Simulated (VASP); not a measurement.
# TiFeH2 (P2/m) in VASP: a series of runs, part 2 of 2

VASP 6.6.1.

## (3) Electron localisation function, PBEsol, collinear spin, random start

Contents of INCAR:

```
SYSTEM = TiFeH2
ALGO = Normal
EDIFF = 1E-7
ENCUT = 520
GGA = PS
ISIF = 2
ISMEAR = 0
ISPIN = 2
LASPH = .True.
LCHARG = .True.
LELF = .True.
LMAXMIX = 4
LORBIT = 11
LREAL = .False.
LWAVE = .False.
MAGMOM = -0.65 2.39 1.01 -0.53 0 0 0 0
NELM = 120
PREC = Accurate
SIGMA = 0.05
```

Contents of TiFeH2.cif:

```cif
data_TiFeH2
_cell_length_a 4.69700000
_cell_length_b 2.83500000
_cell_length_c 4.70800000
_cell_angle_alpha 90.00000000
_cell_angle_beta 97.05000000
_cell_angle_gamma 90.00000000
_space_group_name_H-M_alt 'P2/m'
_space_group_name_Hall '-P 2y'
_space_group_IT_number 10
loop_
_space_group_symop_operation_xyz
'x,y,z'
'-x,-y,-z'
'-x,y,-z'
'x,-y,z'
loop_
_atom_site_label
_atom_site_type_symbol
_atom_site_symmetry_multiplicity
_atom_site_Wyckoff_symbol
_atom_site_fract_x
_atom_site_fract_y
_atom_site_fract_z
_atom_site_occupancy
Fe1 Fe 2 m 0.7360000000 0.0000000000 0.2000000000 1
Ti1 Ti 2 n 0.2310000000 0.5000000000 0.2740000000 1
H1 H 1 g 0.5000000000 0.0000000000 0.5000000000 1
H2 H 1 e 0.5000000000 0.5000000000 0.0000000000 1
H3 H 1 c 0.0000000000 0.0000000000 0.5000000000 1
H4 H 1 a 0.0000000000 0.0000000000 0.0000000000 1
```

Contents of KPOINTS:

```
k-points
0
Gamma
  6 9 6
  0 0 0
```

Contents of POSCAR:

```
Fe Ti H 
 1.0000000000000000
     4.6970000000000001    0.0000000000000000    0.0000000000000000
     0.0000000000000000    2.8350000000000000    0.0000000000000000
    -0.5778385306474251    0.0000000000000000    4.6724048018658682
 Fe  Ti  H  
   2   2   4
Cartesian
  3.3414242938705150  0.0000000000000000  0.9344809603731736
  0.7777371754820599  0.0000000000000000  3.7379238414926945
  0.9266792426026056  1.4174999999999998  1.2802389157112479
  3.1924822267499695  1.4175000000000000  3.3921658861546202
  2.0595807346762873  0.0000000000000000  2.3362024009329341
  2.3485000000000000  1.4174999999999998  0.0000000000000000
 -0.2889192653237125  0.0000000000000000  2.3362024009329341
  0.0000000000000000  0.0000000000000000  0.0000000000000000
```

Potentials or basis: VASP PAW PBE potentials, release 64 (Fe, Ti_sv, H).

Run with:

```console
> ase convert -i cif -o vasp TiFeH2.cif POSCAR
> cat potpaw_PBE.64/Fe/POTCAR potpaw_PBE.64/Ti_sv/POTCAR potpaw_PBE.64/H/POTCAR > POTCAR
> mpirun -np 1 vasp_std > vasp.out
```

OUTCAR:

```text
SYSTEM = TiFeH2
   EDIFF = 1E-7
   ENCUT = 520
   GGA = PS
   ISIF = 2
   ISMEAR = 0
   ISPIN = 2
   LASPH = .True.
   LORBIT = 11
   LREAL = .False.
   NELM = 120
   PREC = Accurate

 ion  position               nearest neighbor table
   1  0.736  0.000  0.200-   8 1.65   7 1.76   5 1.90   6 1.97   6 1.97   4 2.66   4 2.66   3 2.71
                             3 2.71   2 2.73   3 2.82   3 2.82   4 2.84   4 2.84
   2  0.264  0.000  0.800-   8 1.65   7 1.76   5 1.90   6 1.97   6 1.97   3 2.66   3 2.66   4 2.71
                             4 2.71   1 2.73   4 2.82   4 2.82   3 2.84   3 2.84
   3  0.231  0.500  0.274-   2 2.66   2 2.66   1 2.71   1 2.71   1 2.82   1 2.82   2 2.84   2 2.84

   4  0.769  0.500  0.726-   1 2.66   1 2.66   2 2.71   2 2.71   2 2.82   2 2.82   1 2.84   1 2.84

   5  0.500  0.000  0.500-   1 1.90   2 1.90
   6  0.500  0.500  0.000-   1 1.97   2 1.97   1 1.97   2 1.97
   7  0.000  0.000  0.500-   1 1.76   2 1.76
   8  0.000  0.000  0.000-   1 1.65   2 1.65

  LATTYP: Found a simple monoclinic cell.
 ALAT       =     4.6970000000
 B/A-ratio  =     0.6035767511
 C/A-ratio  =     1.0023419204
 COS(beta)  =    -0.1227354568

  Lattice vectors:

 A1 = (   4.6970000000,   0.0000000000,   0.0000000000)
 A2 = (   0.0000000000,   2.8350000000,   0.0000000000)
 A3 = (  -0.5778385306,   0.0000000000,   4.6724048019)

Analysis of symmetry for initial positions (statically):
=====================================================================
 Subroutine PRICEL returns:
 Original cell was already a primitive cell.

 Routine SETGRP: Setting up the symmetry group for a
 simple monoclinic supercell.

 Subroutine GETGRP returns: Found  4 space group operations
 (whereof  4 operations were pure point group operations)
 out of a pool of  4 trial point group operations.

The static configuration has the point symmetry C_2h.

[... 202 lines left out ...]
      3     -25.5794      1.00000
      4     -25.5400      1.00000
      5     -25.4531      1.00000
      6     -25.3735      1.00000
[... 733 lines left out ...]
     27       9.2967      0.00000
     28       9.5416      0.00000

 [... further k-points ...]

 spin component 2

 k-point     1 :       0.0000    0.0000    0.0000
  band No.  band energies     occupation
      1     -49.1071      1.00000
      2     -49.0735      1.00000
      3     -25.5794      1.00000
      4     -25.5400      1.00000
      5     -25.4531      1.00000
      6     -25.3736      1.00000
[... 733 lines left out ...]
     27       9.2967      0.00000
     28       9.5416      0.00000

 [... further k-points ...]

------------------------ aborting loop because EDIFF is reached ----------------------------------------

  FORCE on cell =-STRESS in cart. coord.  units (eV):
  Direction    XX          YY          ZZ          XY          YZ          ZX
  --------------------------------------------------------------------------------------
  -------------------------------------------------------------------------------------
  Total       -3.6726234     -3.4203689     -4.0590100      0.0000000      0.0000000     -0.5684574
  in kB      -94.5742466    -88.0784053   -104.5241436      0.0000000      0.0000000    -14.6384278
  external PRESSURE =     -95.7255985 kB  Pullay stress =       0.0000000 kB

 VOLUME and BASIS-vectors are now :
 -----------------------------------------------------------------------------
  energy-cutoff  :      520.00
  volume of cell :       62.22
      direct lattice vectors                 reciprocal lattice vectors
     4.697000000  0.000000000  0.000000000     0.212901852  0.000000000  0.026329674
     0.000000000  2.835000000  0.000000000     0.000000000  0.352733686  0.000000000
    -0.577838531  0.000000000  4.672404802     0.000000000  0.000000000  0.214022552

 POSITION                                       TOTAL-FORCE (eV/Angst)
 -----------------------------------------------------------------------------------
      3.34142      0.00000      0.93448        -1.299078      0.000000      0.438273
      0.77774      0.00000      3.73792         1.299122      0.000000     -0.438235
      0.92668      1.41750      1.28024        -0.189815      0.000000      0.453555
      3.19248      1.41750      3.39217         0.189776      0.000000     -0.453591
      2.05958      0.00000      2.33620         0.000005      0.000000     -0.000008
      2.34850      1.41750      0.00000         0.000013      0.000000      0.000009
     -0.28892      0.00000      2.33620        -0.000008      0.000000     -0.000010
      0.00000      0.00000      0.00000        -0.000014      0.000000      0.000007
 -----------------------------------------------------------------------------------
    total drift:                                0.000012      0.000000     -0.000005

  FREE ENERGIE OF THE ION-ELECTRON SYSTEM (eV)
  ---------------------------------------------------
  free  energy   TOTEN  =       -50.3180286159 eV

  energy  without entropy=      -50.3112629902  energy(sigma->0) =      -50.31464580

 total charge

# of ion       s       p       d       tot
------------------------------------------
    1        0.432   0.533   6.434   7.399
    2        0.432   0.533   6.434   7.399
    3        2.186   6.161   1.961  10.308
    4        2.186   6.161   1.961  10.308
    5        0.512   0.025   0.000   0.537
    6        0.510   0.030   0.000   0.540
    7        0.523   0.031   0.000   0.554
    8        0.553   0.038   0.000   0.591
--------------------------------------------------
tot          7.336  13.512  16.789  37.637

 magnetization (x)

# of ion       s       p       d       tot
------------------------------------------
    1       -0.002   0.013  -1.113  -1.102
    2        0.002  -0.013   1.113   1.102
    3        0.000   0.001   0.021   0.022
    4       -0.000  -0.001  -0.021  -0.022
    5        0.000  -0.000   0.000   0.000
    6        0.000   0.000   0.000   0.000
    7        0.000  -0.000   0.000   0.000
    8        0.000  -0.000   0.000   0.000
--------------------------------------------------
tot          0.000  -0.000  -0.000  -0.000
```

Wall time 9.9 min (1 thread of Intel Xeon Platinum 8488C (Sapphire Rapids), shared host); peak memory 0.4 GiB.

What came out:

```yaml
Free_energy: -50.3180 eV
Pressure: -9.6 GPa
Largest_force: 1.371 eV/Å
Band_gap_on_the_k_mesh: none (metal or under the smearing width)
Net_moment: 0.00 μB per cell
Site_moments: Fe -1.10, +1.10; Ti +0.02, -0.02; H +0.00 μB
Valence_electrons_inside_the_program's_atomic_spheres: Fe 7.40; Ti 10.31; H 0.54, 0.55, 0.59
```

Forces in eV/Å, atoms in the order of the input:
```
Fe  -1.299  0.000  0.438
Fe   1.299  0.000 -0.438
Ti  -0.190  0.000  0.454
Ti   0.190  0.000 -0.454
H    0.000  0.000  0.000
H    0.000  0.000  0.000
H    0.000  0.000  0.000
H    0.000  0.000  0.000
```

Caveat: the PAW data sets were made with another functional, which shifts forces and pressure a little.
